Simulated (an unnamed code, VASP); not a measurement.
# Cross-check of NiSO4 (Cmcm) between VASP and the unnamed code, part 2 of 2

Wanted: the spread between two codes on one cell, functional and k mesh. Of the first pair: The structure shown is the start of the unnamed-code relaxation below; VASP solves that cell, so the two are compared at the walk's first step.

VASP 6.6.1 and the unnamed code.

So far: The starting structure; the unnamed code: relaxation, PBEsol, DFT+U.

**3. VASP: single point, PBEsol, DFT+U, start cell, pair 1**

Level of this step: PBEsol, DFT+U (Ni d 4 eV), spin-polarised from an antiferromagnetic start; plane waves and PAW (Ni, S, O) (VASP).

The same cell, functional, mesh and smearing now go to VASP, with its own data sets.

Lines of VASP's logs that name or quote its potential files are left out.

INCAR

```
SYSTEM = NiSO4
PREC = Accurate
ENCUT = 520
EDIFF = 1E-06
NELM = 200
ISMEAR = -1
SIGMA = 0.01
LREAL = Auto
ALGO = Normal
GGA = PS
NBANDS = 200
ISPIN = 2
MAGMOM = 1.67 1.67 1.67 1.67 -1.67 -1.67 -1.67 -1.67 0 -0 -0 -0 -0 0 0 0 0 0 0 -0 -0 -0 -0 0 0 0 0 0 0 -0 -0 0 -0.01 -0.01 -0.01 -0.01 0.01 0.01 0.01 0.01 -0.01 -0.01 -0.01 -0.01 0.01 0.01 0.01 0.01
LDAU = .TRUE.
LDAUTYPE = 2
LDAUL = 2 -1 -1
LDAUU = 4 0 0
LDAUJ = 0 0 0
LDAUPRINT = 1
LASPH = .TRUE.
LMAXMIX = 4
LORBIT = 11
LWAVE = .FALSE.
LCHARG = .FALSE.
ISIF = 2
NUPDOWN = 0
GGA_COMPAT = .FALSE.
NCORE = 2
```

POSCAR

```
NiSO4
1.0
    0.0000000000      7.8684516252      6.3218675758
    5.1569098159      0.0000001041      6.3218674454
    5.1569098159      7.8684515212      0.0000001304
Ni S O
8 8 32
Direct
    0.0010158868      0.0049595627      0.0024124879
    0.0034369014      0.0058538557      0.4951514153
    0.5059103932      0.4947167142      0.9936899266
    0.4983957655      0.4928943752      0.5034965224
    0.2416209036      0.2526112141      0.2545628675
    0.2548569010      0.2537970524      0.7480347004
    0.7531453650      0.7557619241      0.2479147320
    0.7431771485      0.7569214991      0.7517112437
    0.0527059639      0.6914099155      0.3000408142
    0.0435651927      0.7063475397      0.8013879603
    0.5576213676      0.1957253183      0.2934021029
    0.5430403144      0.2032554383      0.8074541118
    0.4522713446      0.8058328444      0.1992434872
    0.4443126289      0.8037331296      0.6976303374
    0.9504032395      0.2953248491      0.2057226953
    0.9419267496      0.3002849628      0.7042179633
    0.0047302469      0.2366014496      0.0309066220
    0.0178796444      0.2341628010      0.5173242598
    0.5161279662      0.7320900640      0.0193456093
    0.5072612815      0.7447695361      0.5205442338
    0.4835664305      0.2659266449      0.4826699251
    0.4948581518      0.2610352373      0.9760420489
    0.9945972000      0.7576421351      0.4685379273
    0.9895020106      0.7685745135      0.9721918215
    0.2288122931      0.5279876527      0.2313230857
    0.2251018581      0.5166022214      0.7407907197
    0.7208480006      0.0216322736      0.2468794999
    0.7225678318      0.0308243978      0.7356396555
    0.2720217861      0.9835073752      0.2573537662
    0.2812035411      0.9730941696      0.7601787242
    0.7681235313      0.4832554218      0.2650266188
    0.7813533846      0.4738296556      0.7535784679
    0.1014320799      0.3407163821      0.1483470474
    0.0972573831      0.3557723470      0.6507205306
    0.5990795790      0.8407448053      0.1497551612
    0.6022322226      0.8506446238      0.6439836081
    0.1057829802      0.8425118106      0.1467560226
    0.0906355221      0.8465388102      0.6593451935
    0.5983588335      0.3409449328      0.1583953876
    0.5914226669      0.3449449315      0.6589547264
    0.4034507203      0.1477458894      0.3433687685
    0.3944032148      0.1552848113      0.8535108019
    0.8981450992      0.6526064661      0.3563704573
    0.9017605589      0.6586519075      0.8431063696
    0.4015691924      0.6451422357      0.3489614393
    0.3954259670      0.6583695917      0.8531819533
    0.9094089536      0.1515226295      0.3396913126
    0.9007068392      0.1600434580      0.8489032146
```

KPOINTS

```
Automatic mesh
0
Gamma
1 1 1
0 0 0
```

The projector-augmented-wave data sets are Ni, S and O (PBE family, release 64).

Started as:

```bash
> mpirun -np 8 vasp_gam
```

Numbers of over 12 decimals in the logs are rounded to 6 here.

The log of the run:

```text
[banner, memory and clock lines left out]
running    8 mpi-ranks, on    1 nodes
[...]
|                                                                             |
|               ----> ADVICE to this user running VASP <----                  |
|                                                                             |
|     You enforced a specific xc type in the INCAR file but a different       |
|     [... a line on the potential file left out ...]
|     I HOPE YOU KNOW WHAT YOU ARE DOING!                                     |
|                                                                             |

 LDA part: xc-table for (Slater+PW92), standard interpolation
 POSCAR, INCAR and KPOINTS ok, starting setup
[...]
entering main loop
       N       E                     dE             d eps       ncg     rms          rms(c)
DAV:   1     0.622810217076E+04    0.62281E+04   -0.15352E+05   800   0.200E+03
DAV:   2     0.976658180330E+03   -0.52514E+04   -0.49195E+04   928   0.591E+02
DAV:   3    -0.202535899927E+03   -0.11792E+04   -0.10521E+04   896   0.283E+02
DAV:   4    -0.324265231000E+03   -0.12173E+03   -0.11972E+03   928   0.993E+01
[...]
DAV:  22    -0.296469206528E+03   -0.50263E-05   -0.11069E-05   904   0.155E-02    0.509E-03
DAV:  23    -0.296469208315E+03   -0.17868E-05   -0.14381E-06   616   0.104E-02    0.343E-03
DAV:  24    -0.296469209140E+03   -0.82492E-06   -0.12015E-06   560   0.874E-03
   1 F= -.29646921E+03 E0= -.29646921E+03  d E =-.563706E-13  mag=    -0.0000
```

Hardware: 8 MPI ranks of AMD EPYC 7R13 (Zen 3), shared host.

OUTCAR, selected parts (step 3):

```text
  Total       -4.8915931     -4.0779307      1.4697790     -6.2455783     -9.0700028     -0.0697498
  in kB      -15.2758969    -12.7349203      4.5899549    -19.5042409    -28.3246016     -0.2178207
  external PRESSURE =      -7.8069541 kB  Pullay stress =       0.0000000 kB

 POSITION                                       TOTAL-FORCE (eV/Angst)
 -----------------------------------------------------------------------------------
      0.03802      0.02698      0.03778        -0.274928      0.413500     -0.182941
      2.58364      3.92312      0.05873        -0.179330      0.158713     -0.734538
      7.67558     11.79953      6.32583         0.654244     -0.158711      0.390522
      5.13830      7.88334      6.26681         0.206903     -0.411934      0.396582
      2.61545      3.90420      3.12447        -0.088246      0.590472      0.751684
      5.16636      7.89120      3.21564         0.026254     -0.924546     -0.565262
      5.17587      7.87679      9.53911        -0.340599      0.328258     -0.714207
      7.77988     11.76246      9.48343        -0.129590     -0.221898      0.195906
      5.11282      2.77557      4.70420         1.580010     -1.597824      3.088726
      7.77526      6.64847      4.74085        -2.139302      3.346796     -1.834091
      2.52239      6.69624      4.76256         4.125654      0.709542     -5.475423
      5.21214     10.62630      4.71798        -1.427330     -0.418251     -0.854750
      5.18309      5.12641      7.95357        -1.800915     -2.445875     -7.105676
      7.74240      8.98532      7.88998        -2.127160      4.118948      1.580040
[...]
-----------------------------------------------------------------------------------
    total drift:                               -0.001480      0.007802      0.009502

  FREE ENERGIE OF THE ION-ELECTRON SYSTEM (eV)
  ---------------------------------------------------
  free  energy   TOTEN  =      -296.4692091399 eV

  energy  without entropy=     -296.4692091399  energy(sigma->0) =     -296.46920914

 magnetization (x)
# of ion       s       p       d       tot
------------------------------------------
    1        0.006   0.003   1.736   1.745
    2        0.005   0.003   1.739   1.748
    3        0.005   0.003   1.741   1.749
    4        0.005   0.003   1.725   1.733
    5       -0.006  -0.003  -1.728  -1.737
    6       -0.005  -0.004  -1.727  -1.737
    7       -0.005  -0.003  -1.742  -1.750
    8       -0.006  -0.003  -1.734  -1.743
    9        0.000   0.001   0.000   0.002
   10       -0.000  -0.000   0.000  -0.000
   11       -0.001  -0.001   0.000  -0.002
   12        0.000   0.001   0.000   0.001
   13        0.000   0.000   0.000   0.001
[...]
--------------------------------------------------
tot         -0.003   0.002   0.010   0.009

[... 2 further parts left out ...]
```

The run ends at a pressure of -0.78 GPa, with forces up to 7.7 eV/Å.

**4. Comparison**

Known differences besides the potentials themselves: VASP starts from the moments at which the unnamed code ended; U acts on the PAW sphere in VASP and on atomic orbitals in the unnamed code, so only states and trends compare; the data sets hold 384 valence electrons in the unnamed code (on its PAW soft_1 files) and 320 in VASP; the cutoff is 420 eV in the unnamed code and 520 eV in VASP (PREC = Accurate, projectors in real space); the unnamed code makes its cores anew for this functional, VASP keeps those of its PBE data sets. Total energies have different zeros and are not compared.

Forces on 7 of the 48 atoms, those with the largest forces and the largest differences (eV/Å; atoms numbered as in POSCAR):

| atom | unnamed code x, y, z | VASP x, y, z |
| --- | --- | --- |
| S11 | 4.287, 0.909, -5.944 | 4.126, 0.710, -5.475 |
| S13 | -1.786, -2.802, -7.692 | -1.801, -2.446, -7.106 |
| S14 | -2.371, 4.287, 1.643 | -2.127, 4.119, 1.580 |
| S15 | 0.727, -5.886, 3.929 | 0.636, -5.404, 3.547 |
| S16 | -2.839, 1.476, 6.980 | -2.617, 1.566, 6.583 |
| O35 | 0.253, 2.521, 4.223 | 0.296, 2.331, 3.701 |
| O47 | 0.506, 3.115, -4.717 | 0.533, 2.946, -4.139 |

The forces differ by 163 meV/Å r.m.s., which is 9.2 % of the r.m.s. force of 1.773 eV/Å (both taken over all components). Moments aren't recorded for both runs of this pair, so they may hold unlike magnetic states.

**5. The unnamed code: relaxation, PBEsol, DFT+U**

This run makes the geometry at which the two programs are then compared.

The structure compared here is the end of the unnamed-code relaxation.

This is the run of step 2 again, met here at its other cell.

**6. VASP: single point, PBEsol, DFT+U, relaxed atoms in a fixed cell, pair 2**

The same cell, functional, mesh and smearing now go to VASP, with its own data sets.

INCAR is that of step 3.

POSCAR

```
NiSO4
1.0
    0.0000000000      7.8684516252      6.3218675758
    5.1569098159      0.0000001041      6.3218674454
    5.1569098159      7.8684515212      0.0000001304
Ni S O
8 8 32
Direct
    0.9997030618      0.0004854530      0.9997613327
    0.9997388305      0.0004984533      0.4997654207
    0.4997769311      0.5004983569      0.9997146932
    0.4996637052      0.5004958935      0.4997597009
    0.2497646907      0.2504937739      0.2497085689
    0.2497006798      0.2504989598      0.7497596111
    0.7497418794      0.7504218745      0.2498050532
    0.7497152564      0.7505456574      0.7497090191
    0.0500128130      0.7002405476      0.2999676271
    0.0499287379      0.7002860443      0.7999956350
    0.5499698734      0.2001966728      0.2999843143
    0.5499576549      0.2002976031      0.7999639264
    0.4494993504      0.8006753413      0.1995172324
    0.4494722225      0.8007394514      0.6995189935
    0.9494793629      0.3006725948      0.1995557518
    0.9495060296      0.3007549126      0.6994746730
    0.0109235537      0.2392015819      0.0240125496
    0.0109734095      0.2392585174      0.5239279424
    0.5109753777      0.7392563157      0.0239253697
    0.5109065091      0.7392793541      0.5239719915
    0.4884612775      0.2616869829      0.4755543487
    0.4885025290      0.2617750961      0.9755115325
    0.9885402505      0.7617279350      0.4755188843
    0.9884836847      0.7617014113      0.9755681973
    0.2255887166      0.5246947797      0.2384912734
    0.2254690926      0.5246977409      0.7385196668
    0.7255285273      0.0246338494      0.2385558384
    0.7255074977      0.0247313824      0.7385085283
    0.2739774474      0.9762664522      0.2609635929
    0.2739096841      0.9762974268      0.7610137997
    0.7739223579      0.4762382012      0.2610313033
    0.7739633780      0.4763342508      0.7608979498
    0.0970467589      0.3484940191      0.1516890489
    0.0970879352      0.3485495648      0.6516128380
    0.5970975547      0.8483932823      0.1517071420
    0.5970306826      0.8485837781      0.6516528490
    0.0978206951      0.8477833886      0.1524098975
    0.0977548162      0.8478634997      0.6524903357
    0.5978065983      0.3477413653      0.1524426065
    0.5977867668      0.3478332876      0.6524010736
    0.4024762722      0.1523206040      0.3477480891
    0.4024119758      0.1524654402      0.8477960905
    0.9024846216      0.6523704823      0.3478039197
    0.9023958239      0.6524765814      0.8477708737
    0.4015966503      0.6531402758      0.3470719844
    0.4016756693      0.6531725241      0.8470512562
    0.9016617917      0.1531276708      0.3471071378
    0.9016345813      0.1532529426      0.8470684942
```

KPOINTS is that of step 3.

Started as:

```bash
> mpirun -np 8 vasp_gam
```

The log of the run:

```text
[banner, memory and clock lines left out]
running    8 mpi-ranks, on    1 nodes
[...]
[... a notice as in an earlier step ...]

 LDA part: xc-table for (Slater+PW92), standard interpolation
 POSCAR, INCAR and KPOINTS ok, starting setup
[...]
entering main loop
       N       E                     dE             d eps       ncg     rms          rms(c)
DAV:   1     0.625015637854E+04    0.62502E+04   -0.15299E+05   800   0.200E+03
DAV:   2     0.986636555978E+03   -0.52635E+04   -0.49435E+04   936   0.594E+02
DAV:   3    -0.196350244243E+03   -0.11830E+04   -0.10514E+04   896   0.282E+02
DAV:   4    -0.326078595917E+03   -0.12973E+03   -0.12736E+03   928   0.100E+02
[...]
DAV:  21    -0.299186146146E+03   -0.69774E-05   -0.42384E-06   864   0.189E-02    0.574E-03
DAV:  22    -0.299186148549E+03   -0.24026E-05   -0.71933E-06   928   0.113E-02    0.418E-03
DAV:  23    -0.299186149196E+03   -0.64760E-06   -0.16209E-06   664   0.588E-03
   1 F= -.29918615E+03 E0= -.29918615E+03  d E =-.520513E-14  mag=    -0.0000
```

From OUTCAR (step 6):

```text
  Total       -5.6541607     -9.6702964     -9.6848408      0.0169107     -0.0004608      0.0128772
  in kB      -17.6573099    -30.1992514    -30.2446718      0.0528103     -0.0014391      0.0402141
  external PRESSURE =     -26.0337444 kB  Pullay stress =       0.0000000 kB

 POSITION                                       TOTAL-FORCE (eV/Angst)
 -----------------------------------------------------------------------------------
      5.15818     15.73269      6.32306         0.000264      0.000978     -0.000065
      2.57982     11.79878      6.32337        -0.000640     -0.000044      0.000410
      7.73646     11.79868      6.32361         0.000453      0.000101     -0.000546
      5.15823      7.86391      6.32288        -0.000289      0.001509      0.000653
      2.57950      3.93008      3.16257         0.000310     -0.000038     -0.000757
      5.15824      7.86420      3.16220         0.000140     -0.000098     -0.000690
      5.15808      7.86489      9.48384         0.000054     -0.001298      0.000241
      7.73668     11.79815      9.48445        -0.000304      0.000319      0.000093
      5.15798      2.75380      4.74300        -0.000872     -0.106122      0.001544
      7.73682      6.68759      4.74276        -0.001350     -0.103545     -0.001427
      2.57939      6.68782      4.74245        -0.000940     -0.104295      0.001035
      5.15826     10.62179      4.74301        -0.001717     -0.106099      0.000612
      5.15790      5.10676      7.90344        -0.000837      0.104415      0.001247
      7.73670      9.04078      7.90367        -0.001170      0.104991     -0.000050
[...]
-----------------------------------------------------------------------------------
    total drift:                               -0.007024     -0.006678     -0.013877

  FREE ENERGIE OF THE ION-ELECTRON SYSTEM (eV)
  ---------------------------------------------------
  free  energy   TOTEN  =      -299.1861491961 eV

  energy  without entropy=     -299.1861491961  energy(sigma->0) =     -299.18614920

 magnetization (x)
# of ion       s       p       d       tot
------------------------------------------
    1        0.005   0.003   1.740   1.748
    2        0.005   0.003   1.740   1.748
    3        0.005   0.003   1.740   1.748
    4        0.005   0.003   1.740   1.748
    5       -0.005  -0.003  -1.740  -1.748
    6       -0.005  -0.003  -1.740  -1.748
    7       -0.005  -0.003  -1.740  -1.748
    8       -0.005  -0.003  -1.740  -1.748
    9        0.000   0.000   0.000   0.000
   10       -0.000  -0.000   0.000  -0.000
   11       -0.000   0.000   0.000   0.000
   12       -0.000  -0.000   0.000  -0.000
   13       -0.000  -0.000   0.000  -0.000
[...]
--------------------------------------------------
tot         -0.000   0.000  -0.000  -0.000

[... 2 parts as in an earlier step ...]
```

The run ends at a pressure of -2.60 GPa, with forces up to 0.15 eV/Å.

**7. Comparison**

What differs besides the data sets and the points named for the pairs above, as far as they apply: the data sets hold 384 valence electrons in the unnamed code (on its PAW soft_1 files) and 320 in VASP; site moments are counted in spheres of each program's own size. Total energies have different zeros and are not compared.

Compared:

| quantity | unnamed code | VASP | difference |
| --- | --- | --- | --- |
| moment on Ni1 (μB) | 1.67 | 1.75 | -0.08 |
| moment on Ni2 (μB) | 1.67 | 1.75 | -0.08 |
| moment on Ni3 (μB) | 1.67 | 1.75 | -0.08 |
| moment on Ni4 (μB) | 1.67 | 1.75 | -0.08 |
| moment on Ni5 (μB) | -1.67 | -1.75 | +0.08 |
| moment on Ni6 (μB) | -1.67 | -1.75 | +0.08 |
| moment on Ni7 (μB) | -1.67 | -1.75 | +0.08 |
| moment on Ni8 (μB) | -1.67 | -1.75 | +0.08 |

Forces on 9 of the 48 atoms, those with the largest forces and the largest differences (eV/Å; atoms numbered as in POSCAR):

| atom | unnamed code x, y, z | VASP x, y, z |
| --- | --- | --- |
| O34 | 0.001, 0.002, 0.000 | 0.001, 0.090, -0.125 |
| O36 | 0.000, 0.001, -0.001 | 0.000, 0.089, -0.125 |
| O37 | 0.000, -0.001, 0.000 | 0.001, -0.089, -0.126 |
| O38 | -0.002, -0.001, 0.002 | -0.002, -0.090, -0.124 |
| O39 | 0.000, -0.002, 0.002 | 0.000, -0.089, -0.125 |
| O40 | 0.001, -0.001, 0.000 | 0.001, -0.089, -0.126 |
| O41 | 0.002, -0.001, 0.000 | 0.003, -0.089, 0.125 |
| O45 | 0.000, 0.001, 0.001 | -0.001, 0.089, 0.126 |
| O46 | 0.001, 0.001, 0.001 | -0.001, 0.089, 0.126 |

The forces differ by 66 meV/Å r.m.s., where the r.m.s. force is 0.001 eV/Å in the unnamed code and 0.066 eV/Å in VASP: the atoms lie near their places of rest in the unnamed code, so a percentage would say little (all taken over all components).

**8. Outcome**

```
r.m.s. force difference (single point, PBEsol, DFT+U, start cell, pair 1)                    : 9.2 % of the r.m.s. force
r.m.s. force difference (single point, PBEsol, DFT+U, relaxed atoms in a fixed cell, pair 2) : 66 meV/Å
```

What this shows: The r.m.s. force difference is 66 meV/Å (single point, PBEsol, DFT+U, relaxed atoms in a fixed cell, pair 2). The data sets hold unlike numbers of valence electrons (384 in the unnamed code and 320 in VASP), so part of the differences may come from the potentials. What causes the difference of the single point, PBEsol, DFT+U, start cell, pair 1 pair stays open here. What causes the difference of the single point, PBEsol, DFT+U, relaxed atoms in a fixed cell, pair 2 pair stays open here. How closely two codes agree says nothing of how well the functional describes the real material.

[Lines on the potential files, build, host, timing and source positions are cut from VASP's logs without a mark.]

[Logs are printed without paths, hosts, clocks, repeated set-up lines and the standing remarks that a program may print on its own settings, such as how far it seeks lower states.]

[Hosts, paths, dates, database ids (printed as entryN), source tags and the programs' standing remarks are cut or masked in the printed files.]

[VASP runs that did not converge can be left out without a line of their own.]
